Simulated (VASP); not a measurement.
# La3In: the relaxed cell at several levels

Aim: relax La3In at several levels and hold each cell against experiment. The levels: LDA, PBEsol, r2SCAN, r2SCAN + rVV10, vdW-DF-cx, PBEsol + D3(BJ) and AM05. LASPH is on for some levels and off for others; the table marks which. The start is a cell from a database of measured crystal structures.

Main program and level: VASP 6.6.1; LDA; plane waves and PAW (La, In_d), in the first sound run; inputs show where later runs differ.

**What experiment says.**

“Interstitial anionic electrons involved superconductivity and T-linear resistivity behavior in electride La3In” (2024, arxiv:2410.10443) reports for La3In, cubic Cu3Au type, by powder X-ray diffraction (ground flux-grown single crystals): lattice constant a (cubic lattice parameter) 5.0785 ± 0.0003 Å [measurement temperature not stated; ground flux-grown crystals].

## 1. Starting point

Before any relaxation, the start is as follows. Symmetry: Pm-3m, No. 221, cubic system. The conventional cell has a = 5.085 Å, b = 5.085 Å, c = 5.085 Å, α = 90.00°, β = 90.00°, γ = 90.00°. Nearest to La lie 8 La at 3.60 Å and 4 In at 3.60 Å. In has 12 La at 3.60 Å nearest. Farther neighbours are not listed.

As a file:

```cif
data_structure
_symmetry_space_group_name_H-M 'P 1'
_symmetry_Int_Tables_number 1
_cell_length_a 5.0854
_cell_length_b 5.0854
_cell_length_c 5.0854
_cell_angle_alpha 90.000
_cell_angle_beta 90.000
_cell_angle_gamma 90.000
_cell_volume 131.52
loop_
_atom_site_label
_atom_site_type_symbol
_atom_site_fract_x
_atom_site_fract_y
_atom_site_fract_z
_atom_site_occupancy
La1 La 0.00000 0.50000 0.50000 1
La2 La 0.50000 0.00000 0.50000 1
La3 La 0.50000 0.50000 0.00000 1
In4 In 0.00000 0.00000 0.00000 1
```

## 2. Relaxation with LDA

Properties are meant for the cell that this level of theory prefers, so cell and atoms are relaxed first (ISIF = 3) until forces and stress are small; EDIFFG sets the threshold. LDA, the lowest rung, knows the local density alone.

INCAR

```
SYSTEM = La3In
PREC = Accurate
ENCUT = 520
EDIFF = 1E-06
NELM = 100
ISMEAR = -1
SIGMA = 0.05
LREAL = .FALSE.
ALGO = Normal
GGA = CA
NBANDS = 29
LORBIT = 11
LWAVE = .FALSE.
LCHARG = .FALSE.
KPAR = 4
IBRION = 2
NSW = 60
ISIF = 3
EDIFFG = -0.01
```

POSCAR

```
La3In
1.0
    5.0854000000      0.0000000000      0.0000000000
    0.0000000000      5.0854000000      0.0000000000
    0.0000000000      0.0000000000      5.0854000000
La In
3 1
Direct
    0.0000000000      0.5000000000      0.5000000000
    0.5000000000      0.0000000000      0.5000000000
    0.5000000000      0.5000000000      0.0000000000
    0.0000000000      0.0000000000      0.0000000000
```

KPOINTS

```
Automatic mesh
0
Gamma
4 4 4
0 0 0
```

Potentials, in the order of the species: La and In_d (PBE family, release 64).

The run is started by

```sh
mpirun -np 4 vasp_std
```

The log of the run:

```text
[banner, memory and clock lines left out]
running    4 mpi-ranks, on    1 nodes
 distrk:  each k-point on    1 cores,    4 groups
 distr:  one band on    1 cores,    1 groups

 POSCAR found type information on POSCAR LaIn
 POSCAR found :  2 types and       4 ions
|                                                                             |
|               ----> ADVICE to this user running VASP <----                  |
|                                                                             |
|     You enforced a specific xc type in the INCAR file but a different       |
|     [... a line on the potential file left out ...]
|     I HOPE YOU KNOW WHAT YOU ARE DOING!                                     |
|                                                                             |

 LDA part: xc-table for (Slater(with rela. corr.)+CA(PZ))
 , standard interpolation
 POSCAR, INCAR and KPOINTS ok, starting setup
 FFT: planning ... GRIDC
 FFT: planning ... GRID_SOFT
 FFT: planning ... GRID
 WAVECAR not read
 entering main loop
       N       E                     dE             d eps       ncg     rms          rms(c)
DAV:   1     0.578199650254E+03    0.57820E+03   -0.16594E+04   580   0.229E+03
DAV:   2     0.122154345974E+03   -0.45605E+03   -0.44442E+03   876   0.454E+02
DAV:   3    -0.130419958626E+01   -0.12346E+03   -0.12151E+03   836   0.286E+02
DAV:   4    -0.188112595773E+02   -0.17507E+02   -0.16954E+02  1080   0.105E+02
DAV:   5    -0.211495504292E+02   -0.23383E+01   -0.22427E+01  1144   0.357E+01    0.610E+00
DAV:   6    -0.212182834373E+02   -0.68733E-01   -0.47031E+00   992   0.165E+01    0.246E+00
DAV:   7    -0.212430461874E+02   -0.24763E-01   -0.74430E-01  1152   0.687E+00    0.117E+00
DAV:   8    -0.212420298887E+02    0.10163E-02   -0.11280E-01  1152   0.245E+00    0.478E-01
DAV:   9    -0.212427466227E+02   -0.71673E-03   -0.22239E-02  1152   0.110E+00    0.117E-01
DAV:  10    -0.212431772684E+02   -0.43065E-03   -0.43223E-03  1144   0.454E-01    0.449E-02
DAV:  11    -0.212432543237E+02   -0.77055E-04   -0.85186E-04  1128   0.194E-01    0.191E-02
DAV:  12    -0.212432741197E+02   -0.19796E-04   -0.19897E-04   936   0.831E-02    0.972E-03
DAV:  13    -0.212432779125E+02   -0.37928E-05   -0.44451E-05   864   0.458E-02    0.167E-03
DAV:  14    -0.212432787805E+02   -0.86797E-06   -0.93403E-06   760   0.209E-02
   1 F= -.21243279E+02 E0= -.21208498E+02  d E =-.212433E+02
 curvature:   0.00 expect dE= 0.000E+00 dE for cont linesearch  0.000E+00
 trial: gam= 0.00000 g(F)=  0.000E+00 g(S)=  0.428E+00 ort = 0.000E+00 (trialstep = 0.100E+01)
 search vector abs. value=  0.428E+00
 bond charge predicted
       N       E                     dE             d eps       ncg     rms          rms(c)
DAV:   1    -0.268945440168E+02   -0.56513E+01   -0.16182E+02   630   0.121E+02    0.133E+01
DAV:   2    -0.225032452082E+02    0.43913E+01   -0.17929E+01   802   0.596E+01    0.540E+00
DAV:   3    -0.213896970858E+02    0.11135E+01   -0.51118E+00   751   0.210E+01    0.190E+00
DAV:   4    -0.214102470194E+02   -0.20550E-01   -0.60232E-01   987   0.614E+00    0.982E-01
DAV:   5    -0.214152784439E+02   -0.50314E-02   -0.73865E-02  1091   0.225E+00    0.601E-01
DAV:   6    -0.214188847928E+02   -0.36063E-02   -0.19594E-02  1064   0.961E-01    0.184E-01
DAV:   7    -0.214191874935E+02   -0.30270E-03   -0.24886E-03   948   0.432E-01    0.137E-01
DAV:   8    -0.214194106722E+02   -0.22318E-03   -0.73073E-04  1115   0.258E-01    0.313E-02
DAV:   9    -0.214193996472E+02    0.11025E-04   -0.15816E-04  1056   0.100E-01    0.894E-03
DAV:  10    -0.214194026115E+02   -0.29643E-05   -0.29908E-05  1046   0.437E-02    0.822E-03
DAV:  11    -0.214194027274E+02   -0.11594E-06   -0.54971E-06   779   0.225E-02
   2 F= -.21419403E+02 E0= -.21388429E+02  d E =-.176124E+00
 trial-energy change:   -0.176124  1 .order   -0.160759   -0.428181    0.106663
 step:   0.8254(harm=  0.8006)  dis= 0.00000  next Energy=   -21.428632 (dE=-0.185E+00)
 bond charge predicted
       N       E                     dE             d eps       ncg     rms          rms(c)
DAV:   1    -0.215954880513E+02   -0.17609E+00   -0.52190E+00   679   0.233E+01    0.221E+00
DAV:   2    -0.214627931258E+02    0.13269E+00   -0.54355E-01   876   0.112E+01    0.994E-01
DAV:   3    -0.214298994139E+02    0.32894E-01   -0.24732E-01   843   0.482E+00    0.376E-01
DAV:   4    -0.214293007848E+02    0.59863E-03   -0.20251E-02  1011   0.154E+00    0.187E-01
DAV:   5    -0.214291037486E+02    0.19704E-03   -0.22836E-03  1123   0.373E-01    0.112E-01
DAV:   6    -0.214290911230E+02    0.12626E-04   -0.37831E-04  1019   0.166E-01    0.489E-02
DAV:   7    -0.214291133898E+02   -0.22267E-04   -0.17202E-04  1137   0.929E-02    0.161E-02
DAV:   8    -0.214291090660E+02    0.43239E-05   -0.19814E-05   864   0.381E-02    0.545E-03
DAV:   9    -0.214291090962E+02   -0.30216E-07   -0.29807E-06   615   0.154E-02
   3 F= -.21429109E+02 E0= -.21397636E+02  d E =-.185830E+00
 curvature:  -0.39 expect dE=-0.211E-06 dE for cont linesearch -0.211E-06
 trial: gam=-0.00112 g(F)=  0.189E-65 g(S)=  0.534E-06 ort = 0.478E-03 (trialstep = 0.965E+00)
 search vector abs. value=  0.101E-09
 reached required accuracy - stopping structural energy minimisation
```

Elapsed: 45 s, on 4 MPI ranks of AMD EPYC 7R43, shared host; peak memory 0.76 GiB; 2.9 min of CPU time.

Lines that name or quote the potential files are left out of all logs, and their timing lines are given in words.

From OUTCAR (step 2):

```text
ion  position               nearest neighbor table
   1  0.000  0.500  0.500-   2 3.60   3 3.60   4 3.60   3 3.60   4 3.60   2 3.60   4 3.60   4 3.60
                             2 3.60   3 3.60   3 3.60   2 3.60
   2  0.500  0.000  0.500-   1 3.60   3 3.60   4 3.60   3 3.60   4 3.60   1 3.60   3 3.60   3 3.60
                             1 3.60   4 3.60   4 3.60   1 3.60
   3  0.500  0.500  0.000-   1 3.60   2 3.60   4 3.60   1 3.60   2 3.60   2 3.60   4 3.60   2 3.60
                             1 3.60   4 3.60   1 3.60   4 3.60
   4  0.000  0.000  0.000-   1 3.60   2 3.60   3 3.60   1 3.60   2 3.60   1 3.60   3 3.60   1 3.60
                             2 3.60   3 3.60   2 3.60   3 3.60

  LATTYP: Found a simple cubic cell.
 ALAT       =     5.0854000000

 Subroutine GETGRP returns: Found 48 space group operations
 (whereof 48 operations were pure point group operations)

The static configuration has the point symmetry O_h .

 Found     10 irreducible k-points:

   k-points           NKPTS =     10   k-points in BZ     NKDIM =     10   number of bands    NBANDS=     29

   dimension x,y,z NGX =    40 NGY =   40 NGZ =   40
   dimension x,y,z NGXF=    80 NGYF=   80 NGZF=   80

   ENCUT  =  520.0 eV  38.22 Ry    6.18 a.u.   9.46  9.46  9.46*2*pi/ulx,y,z

   NELECT =      46.0000    total number of electrons

 k-points in reciprocal lattice and weights: Automatic mesh
   0.00000000  0.00000000  0.00000000       0.016
   0.25000000  0.00000000  0.00000000       0.094
   0.50000000  0.00000000  0.00000000       0.047
   0.25000000  0.25000000  0.00000000       0.188
   0.50000000  0.25000000  0.00000000       0.188
   0.50000000  0.50000000  0.00000000       0.047
   0.25000000  0.25000000  0.25000000       0.125
   0.50000000  0.25000000  0.25000000       0.188
   0.50000000  0.50000000  0.25000000       0.094
   0.50000000  0.50000000  0.50000000       0.016

 average (electrostatic) potential at core
       1 -94.7206       2 -94.7206       3 -94.7206       4 -91.2413

 E-fermi :   8.8939

 k-point     1 :       0.0000    0.0000    0.0000
  band No.  band energies     occupation
    ...
     20       7.9071      2.00000
     21       7.9071      2.00000
     22       7.9071      2.00000
     23       7.9346      2.00000
     24       7.9346      2.00000
     25       9.8207      0.00000
     26       9.8207      0.00000
     27       9.8207      0.00000
     28      10.4653      0.00000
     29      10.9398      0.00000

 k-point     2 :       0.2500    0.0000    0.0000
  band No.  band energies     occupation
    ...
     20       7.3117      2.00000
     21       8.0424      2.00000
     22       8.1106      2.00000
     23       8.1106      2.00000
     24       8.5767      1.99649
     25       9.7214      0.00000
     26       9.7240      0.00000
     27       9.7240      0.00000
     28      10.2538      0.00000
     29      10.6885      0.00000

 k-point     3 :       0.5000    0.0000    0.0000
  band No.  band energies     occupation
    ...
     19       6.2920      2.00000
     20       7.7144      2.00000
     21       8.1365      2.00000
     22       8.1365      2.00000
     23       8.2113      2.00000
     24       9.6265      0.00000
     25       9.9921      0.00000
     26      10.1287      0.00000
     27      10.2714      0.00000
     28      10.2714      0.00000
    ...

  Total       -0.0038431     -0.0038431     -0.0038431      0.0000000      0.0000000     -0.0000000
  in kB       -0.0519780     -0.0519780     -0.0519780      0.0000000      0.0000000     -0.0000000
  external PRESSURE =      -0.0519780 kB  Pullay stress =       0.0000000 kB

  energy-cutoff  :      520.00
  volume of cell :      118.46
      direct lattice vectors                 reciprocal lattice vectors
     4.911245741  0.000000000 -0.000000000     0.203614328  0.000000000  0.000000000
    -0.000000000  4.911245741  0.000000000    -0.000000000  0.203614328 -0.000000000
    -0.000000000  0.000000000  4.911245741     0.000000000 -0.000000000  0.203614328

 POSITION                                       TOTAL-FORCE (eV/Angst)
 -----------------------------------------------------------------------------------
     -0.00000      2.45562      2.45562         0.000000      0.000000      0.000000
      2.45562      0.00000      2.45562        -0.000000      0.000000      0.000000
      2.45562      2.45562      0.00000        -0.000000     -0.000000      0.000000
      0.00000      0.00000      0.00000         0.000000     -0.000000      0.000000
 -----------------------------------------------------------------------------------
    total drift:                                0.000000     -0.000000     -0.000000

  FREE ENERGIE OF THE ION-ELECTRON SYSTEM (eV)
  ---------------------------------------------------
  free  energy   TOTEN  =       -21.4291090962 eV

  energy  without entropy=      -21.3661631195  energy(sigma->0) =      -21.39763611

 reached required accuracy - stopping structural energy minimisation

 total charge
# of ion       s       p       d       f       tot
--------------------------------------------------
    1        2.085   5.525   0.994   0.113   8.717
    2        2.085   5.525   0.994   0.113   8.717
    3        2.085   5.525   0.994   0.113   8.717
    4        0.919   0.785   9.825   0.000  11.528
--------------------------------------------------
tot          7.174  17.359  12.806   0.340  37.678

[... 3 further parts left out ...]
```

The k-mesh is coarse for a metal. The PAW data sets were made with PBE, though LDA sets exist; this is a small mismatch. After so large a change of volume the plane waves of the start cell no longer fit, so the final stress carries a basis-set error. The run keeps the 48 symmetry operations of its start, so it cannot find a distortion of lower symmetry.

Relaxation path:

| step | energy less that of the first step (eV) | largest force (eV/Å) | pressure (GPa) | volume (Å³) |
| --- | --- | --- | --- | --- |
| 1 | 0.0000 | 0.0000 | -4.19 | 131.52 |
| 2 | -0.1761 | 0.0000 | 1.19 | 115.82 |
| 3 | -0.1858 | 0.0000 | -0.01 | 118.46 |

| conventional cell, symmetrised | before | after | change |
| --- | --- | --- | --- |
| a (Å) | 5.085 | 4.911 | -3.4 % |
| b (Å) | 5.085 | 4.911 | -3.4 % |
| c (Å) | 5.085 | 4.911 | -3.4 % |
| volume (Å³/atom) | 32.88 | 29.62 | -9.9 % |

Final coordinates:

```cif
data_structure
_symmetry_space_group_name_H-M 'P 1'
_symmetry_Int_Tables_number 1
_cell_length_a 4.9112
_cell_length_b 4.9112
_cell_length_c 4.9112
_cell_angle_alpha 90.000
_cell_angle_beta 90.000
_cell_angle_gamma 90.000
_cell_volume 118.46
loop_
_atom_site_label
_atom_site_type_symbol
_atom_site_fract_x
_atom_site_fract_y
_atom_site_fract_z
_atom_site_occupancy
La1 La 0.00000 0.50000 0.50000 1
La2 La 0.50000 0.00000 0.50000 1
La3 La 0.50000 0.50000 0.00000 1
In4 In 0.00000 0.00000 0.00000 1
```

Numbers from this step:

```yaml
electrons: 46
bands: 29
irreducible_k_points: 10
symmetry_operations: 48
free_energy_toten: -21.43 eV
energy_at_zero_smearing: -21.40 eV
fermi_energy: 8.894 eV
pressure: -0.005198 GPa
metallic: yes
scf_cycles_over_all_ionic_steps: 34
```

It ends with forces that vanish by symmetry and a pressure of -0.01 GPa. The volume lies -9.9 % from that of the database's start, which holds the thermal and zero-point expansion of its experiment. LDA is known to overbind. The conventional cell has a = 4.911 Å.

(Continued in part 2 of 3.)

[Lines on the potential files, build, host, timing and source positions are cut from VASP's logs without a mark.]

[Logs are printed without paths, hosts, clocks, repeated set-up lines and the standing remarks that a program may print on its own settings, such as how far it seeks lower states.]

[Hosts, paths, dates, database ids (printed as entryN), source tags and the programs' standing remarks are cut or masked in the printed files.]

[A measured line is paired with the nearest computed mode of its activity, which favours agreement.]

[In band tables of VASP the shares of atoms and orbitals are scaled to a sum of 1 inside the atoms' spheres.]
